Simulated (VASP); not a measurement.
# Al3S4I (P-1) in VASP: single point with PBE

Aim: the single point of Al3S4I with PBE.

All numbers are computed with VASP 6.6.1; they aren't measurements. Logs are shortened: lines on timing, memory, paths and dates and some standing lists are left out, and cuts for length are marked.

## (1) The cell of the first run

The typed cell holds 8 atoms: a = 3.665 Å, b = 7.958 Å, c = 6.104 Å, α = 98.49°, β = 89.98°, γ = 90.10°.

The cell was generated, and may not be a known phase.

## (2) Single point, PBE

The input, INCAR:

```
PREC = Accurate ; ENCUT = 500
EDIFF = 1E-6 ; ISMEAR = 0
SIGMA = 0.15 ; LREAL = False
LASPH = True ; NELM = 120
ALGO = Normal ; ISIF = 2
LWAVE = False ; LCHARG = False
GGA = PE ; NBANDS = 30
GGA_COMPAT = False
```

The input, KPOINTS:

```
regular mesh
0
Gamma
  3 2 2
```

The input, POSCAR:

```
Al3S4I
1.0
    3.6646971647     -0.0067391278     -0.0185023466
   -0.0087536337      7.7415215216     -1.8454048654
    0.0336957007      0.5230872449      6.0815691759
Al S I
3 4 1
Direct
    0.0000000000      0.0000000000      0.0000000000
    0.5000000000      0.0000000000      0.5000000000
    0.0000000000      0.5000000000      0.5000000000
    1.0006160266      0.1623488774      0.3614315396
    0.5006513748      0.1629669722      0.8668653804
    0.4993486252      0.8370330278      0.1331346196
   -0.0006160266      0.8376511226      0.6385684604
    0.5000000000      0.5000000000      0.0000000000
```

Potentials or basis: VASP PAW PBE potentials, release 64 (Al, S, I).

Command:

```
> cat potpaw_PBE.64/Al/POTCAR potpaw_PBE.64/S/POTCAR potpaw_PBE.64/I/POTCAR > POTCAR
> mpirun -np 1 vasp_std > vasp.out
```

OUTCAR:

```text
PREC = Accurate
   ENCUT = 500
   EDIFF = 1E-6
   ISMEAR = 0
   LREAL = False
   LASPH = True
   NELM = 120
   ISIF = 2
   GGA = PE

 ion  position               nearest neighbor table
   1  0.000  0.000  0.000-   4 2.39   7 2.39   5 2.45   6 2.45   5 2.45   6 2.45
   2  0.500  0.000  0.500-   5 2.42   6 2.42   4 2.46   7 2.46   7 2.46   4 2.46
   3  0.000  0.500  0.500-   4 2.70   7 2.70
   4  0.001  0.162  0.361-   1 2.39   2 2.46   2 2.46   3 2.70
   5  0.501  0.163  0.867-   2 2.42   1 2.45   1 2.45   8 2.69
   6  0.499  0.837  0.133-   2 2.42   1 2.45   1 2.45   8 2.69
   7  0.999  0.838  0.639-   1 2.39   2 2.46   2 2.46   3 2.70
   8  0.500  0.500  0.000-   5 2.69   6 2.69

  LATTYP: Found a triclinic cell.
 ALAT       =     7.9584389935
 B/A-ratio  =     0.7669992309
 C/A-ratio  =     0.4604860414
 COS(alpha) =     0.0003324124
 COS(beta)  =     0.0017179844
 COS(gamma) =     0.1476713349

  Lattice vectors:

 A1 = (  -0.0087536337,   7.7415215216,  -1.8454048654)
 A2 = (  -0.0336957007,  -0.5230872449,  -6.0815691759)
 A3 = (  -3.6646971647,   0.0067391278,   0.0185023466)

Analysis of symmetry for initial positions (statically):
=====================================================================
 Subroutine PRICEL returns:
 Original cell was already a primitive cell.

 Routine SETGRP: Setting up the symmetry group for a
 triclinic supercell.

 Subroutine GETGRP returns: Found  2 space group operations
 (whereof  2 operations were pure point group operations)
 out of a pool of  2 trial point group operations.

The static configuration has the point symmetry S_2 .

Analysis of symmetry for dynamics (positions and initial velocities):
=====================================================================
 Subroutine PRICEL returns:
 Original cell was already a primitive cell.

 Routine SETGRP: Setting up the symmetry group for a
 triclinic supercell.

 Subroutine GETGRP returns: Found  2 space group operations
 (whereof  2 operations were pure point group operations)
 out of a pool of  2 trial point group operations.

The dynamic configuration has the point symmetry S_2 .

 Subroutine INISYM returns: Found  2 space group operations
 (whereof  2 operations are pure point group operations),
 and found     1 'primitive' translations

----------------------------------------------------------------------------------------

                                     Primitive cell

  volume of cell :     176.0787

  direct lattice vectors                    reciprocal lattice vectors
     3.664697165 -0.006739128 -0.018502347     0.272866139 -0.000050809 -0.001507479
    -0.008753634  7.741521522 -1.845404865     0.000177796  0.126578267 -0.010888221
     0.033695701  0.523087245  6.081569176     0.000884109  0.038409036  0.161122714

  length of vectors
     3.664750068  7.958438993  6.104116587     0.272870308  0.127045829  0.165639865

  position of ions in fractional coordinates (direct lattice)
     0.000000000  0.000000000  0.000000000
     0.500000000  1.000000000  0.500000000
     0.000000000  0.500000000  0.500000000
     0.000616027  0.162348877  0.361431540
     0.500651375  0.162966972  0.866865380
     0.499348625  0.837033028  0.133134620
     0.999383973  0.837651123  0.638568460
     0.500000000  0.500000000  1.000000000

  ion indices of the primitive-cell ions
   primitive index   ion index
                 1           1
                 2           2
                 3           3
                 4           4
                 5           5
                 6           6
                 7           7
                 8           8

----------------------------------------------------------------------------------------

 KPOINTS: regular mesh

Automatic generation of k-mesh.
 Grid dimensions read from file:
 generate k-points for:    3    2    2

 Generating k-lattice:

  Cartesian coordinates                     Fractional coordinates (reciprocal lattice)
     0.090955380 -0.000016936 -0.000502493     0.333333333  0.000000000  0.000000000
     0.000088898  0.063289134 -0.005444110    -0.000000000  0.500000000  0.000000000
     0.000442054  0.019204518  0.080561357     0.000000000 -0.000000000  0.500000000

  Length of vectors
     0.090956769  0.063522915  0.082819932

  Shift w.r.t. Gamma in fractional coordinates (k-lattice)
     0.000000000  0.000000000  0.000000000

 Subroutine IBZKPT returns following result:
 ===========================================

 Found      8 irreducible k-points:

 Following reciprocal coordinates:
            Coordinates               Weight
  0.000000  0.000000  0.000000      1.000000
  0.333333  0.000000  0.000000      2.000000
 -0.000000  0.500000  0.000000      1.000000
  0.333333  0.500000 -0.000000      2.000000
  0.000000  0.000000  0.500000      1.000000
  0.333333  0.000000  0.500000      2.000000
  0.000000  0.500000  0.500000      1.000000
  0.333333  0.500000  0.500000      2.000000
   k-points           NKPTS =      8   k-points in BZ     NKDIM =      8   number of bands    NBANDS=     30
   number of dos      NEDOS =    301   number of ions     NIONS =      8
   total plane-waves  NPLWV =  80640
   dimension x,y,z NGX =    28 NGY =   60 NGZ =   48
   dimension x,y,z NGXF=    56 NGYF=  120 NGZF=   96
   ions per type =               3   4   1
   NGX,Y,Z   is equivalent  to a cutoff of  12.70, 12.53, 13.07 a.u.
   NGXF,Y,Z  is equivalent  to a cutoff of  25.40, 25.07, 26.15 a.u.
 SYSTEM =  unknown system
   PREC   = accura    normal or accurate (medium, high low for compatibility)
   ISTART =      0    job   : 0-new  1-cont  2-samecut
   ICHARG =      2    charge: 1-file 2-atom 10-const
   ISPIN  =      1    spin polarized calculation?
   LNONCOLLINEAR =      F non collinear calculations
   LSORBIT =      F    spin-orbit coupling
   LASPH  =      T    aspherical Exc in radial PAW
   ENCUT  =  500.0 eV  36.75 Ry    6.06 a.u.   6.68 14.51 11.13*2*pi/ulx,y,z
   NELM   =    120;   NELMIN=  2; NELMDL= -5     # of ELM steps
   EDIFF  = 0.1E-05   stopping-criterion for ELM
   LREAL  =      F    real-space projection
   EDIFFG = 0.1E-04   stopping-criterion for IOM
   NSW    =      0    number of steps for IOM
   IBRION =     -1    ionic relax: 0-MD 1-quasi-New 2-CG
   NFREE  =      0    steps in history (QN), initial steepest desc. (CG)
   ISIF   =      2    stress and relaxation
   ISYM   =      2    0-nonsym 1-usesym 2-fastsym
   POTIM  = 0.5000    time-step for ionic-motion
   TEBEG  =    0.0;   TEEND  =   0.0 temperature during run
   PSTRESS=    0.0 pullay stress
   NELECT =      40.0000    total number of electrons
   NUPDOWN=      -1.0000    fix difference up-down
   EMIN   =  10.00;   EMAX   =-10.00  energy-range for DOS
   EFERMI =   0.00;   METHOD = LEGACY
   ISMEAR =     0;   SIGMA  =   0.15  broadening in eV -4-tet -1-fermi 0-gaus
   EFERMI_NEDOS =   21; number of points for ismear=-14 and -15
   IALGO  =     38    algorithm
   IMIX   =      4    mixing-type and parameters
     AMIX     =   0.40;   BMIX     =  1.00
     AMIX_MAG =   1.60;   BMIX_MAG =  1.00
  volume/ion in A,a.u.               =      22.01       148.53
  Fermi-wavevector in a.u.,A,eV,Ry     =   0.998909  1.887664 13.576153  0.997819
  Thomas-Fermi vector in A             =   2.131164
   LORBIT       =      0    0 simple, 1 ext, 2 COOP (PROOUT), +10 PAW based schemes
   GGA     = PE    functional components
   LHFCALC =     F    Hartree Fock is set to
   AEXX    =    0.0000 exact exchange contribution
   IVDW    =     0    specifies the selected vdW correction
   LEPSILON=     F    determine dielectric tensor
   LRPA    =     F    only Hartree local field effects (RPA)
 non-spin polarized calculation
 Gauss-broadening in eV      SIGMA  =   0.15
  energy-cutoff  :      500.00
  volume of cell :      176.08
 maximum number of plane-waves:      4492
 NGX is ok and might be reduce to    28
   NGX = 13   NGY = 29   NGZ = 23

 number of electron      39.9999998 magnetization

 Free energy of the ion-electron system (eV)
  ---------------------------------------------------
  ext. energy  EPLUGINS =         0.00000000
  ---------------------------------------------------
  free energy    TOTEN  =       -33.48329217 eV

  energy without entropy =      -33.47522903  energy(sigma->0) =      -33.47926060

 E-fermi :   5.3015     XC(G=0):  -9.2750

 val. band max:        5.1226419181   @ k =   0.3333   0.5000   0.5000
 cond. band min:       5.4275322547   @ k =  -0.0000   0.5000   0.0000
 fundamental gap:      0.3048903365
 Fermi energy:         5.3014838562

 k-point     1 :       0.0000    0.0000    0.0000
  band No.  band energies     occupation
      1      -9.5955      2.00000
      2      -8.2723      2.00000
      3      -7.8367      2.00000
      4      -7.3650      2.00000
      5      -6.8281      2.00000
      6      -1.3227      2.00000
[... 22 lines left out ...]
     29      10.4328      0.00000
     30      10.6063      0.00000

 k-point     2 :       0.3333    0.0000    0.0000
  band No.  band energies     occupation
      1      -9.0375      2.00000
      2      -7.8265      2.00000
      3      -7.5261      2.00000
      4      -7.0297      2.00000
      5      -6.8740      2.00000
      6      -1.2302      2.00000
[... 22 lines left out ...]
     29      11.3693      0.00000
     30      11.8206      0.00000

 k-point     3 :      -0.0000    0.5000    0.0000
  band No.  band energies     occupation
      1      -9.2542      2.00000
      2      -9.0893      2.00000
      3      -7.4170      2.00000
      4      -7.1276      2.00000
      5      -6.8896      2.00000
      6      -1.5852      2.00000
[... 154 lines left out ...]
     29      11.3037      0.00000
     30      11.5638      0.00000

 k-point     8 :       0.3333    0.5000    0.5000
  band No.  band energies     occupation
      1      -8.7481      2.00000
      2      -8.2165      2.00000
      3      -7.7265      2.00000
      4      -7.0265      2.00000
      5      -6.5521      2.00000
      6      -1.2480      2.00000
[... 22 lines left out ...]
     29      10.8137      0.00000
     30      11.2701      0.00000

------------------------ aborting loop because EDIFF is reached ----------------------------------------

  FORCE on cell =-STRESS in cart. coord.  units (eV):
  Direction    XX          YY          ZZ          XY          YZ          ZX
  --------------------------------------------------------------------------------------
  -------------------------------------------------------------------------------------
  Total       -0.0314855      0.0348391     -0.0325150      0.0025360     -0.4486073     -0.0029256
  in kB       -0.2864937      0.3170086     -0.2958612      0.0230757     -4.0819735     -0.0266205
  external PRESSURE =      -0.0884487 kB  Pullay stress =       0.0000000 kB

 VOLUME and BASIS-vectors are now :
 -----------------------------------------------------------------------------
  energy-cutoff  :      500.00
  volume of cell :      176.08
      direct lattice vectors                 reciprocal lattice vectors
     3.664697165 -0.006739128 -0.018502347     0.272866139 -0.000050809 -0.001507479
    -0.008753634  7.741521522 -1.845404865     0.000177796  0.126578267 -0.010888221
     0.033695701  0.523087245  6.081569176     0.000884109  0.038409036  0.161122714

 POSITION                                       TOTAL-FORCE (eV/Angst)
 -----------------------------------------------------------------------------------
      0.00000      0.00000      0.00000         0.000000      0.000000     -0.000000
      1.84920      0.25817      3.03153         0.000000      0.000000     -0.000000
      0.01247      4.13230      2.11808         0.000000     -0.000000     -0.000000
      0.01302      1.44588      1.89846        -0.000738      0.011211      0.014296
      1.86252      1.71168      4.96190         0.000238      0.001563      0.008302
      1.82712      6.54619     -0.74424        -0.000238     -0.001563     -0.008302
      3.67662      6.81199      2.31920         0.000738     -0.011211     -0.014296
      1.82797      3.86739     -0.93195         0.000000     -0.000000     -0.000000
 -----------------------------------------------------------------------------------
    total drift:                               -0.000000     -0.000000     -0.000000

  FREE ENERGIE OF THE ION-ELECTRON SYSTEM (eV)
  ---------------------------------------------------
  free  energy   TOTEN  =       -33.4832921712 eV

  energy  without entropy=      -33.4752290334  energy(sigma->0) =      -33.47926060
```

Wall time 37 s (1 thread of Intel Xeon 8481C, shared host); peak memory 0.28 GiB.

What came out:

```yaml
Free_energy: -33.4833 eV
Pressure: 0.0 GPa
Largest_force: 0.018 eV/Å
Band_gap_on_the_k_mesh: 0.30 eV (least direct gap 0.73 eV)
```

Forces in eV/Å, atoms in the order of the input:
```
Al   0.000  0.000  0.000
Al   0.000  0.000  0.000
Al   0.000  0.000  0.000
S   -0.001  0.011  0.014
S    0.000  0.002  0.008
S    0.000 -0.002 -0.008
S    0.001 -0.011 -0.014
I    0.000  0.000  0.000
```

Caveat: the k points lie up to 0.57 Å⁻¹ apart; semilocal functionals underestimate gaps, and a narrow one can read as zero; spin-orbit coupling is left out, which moves the levels of the heavy elements. A k mesh can miss the band edges.
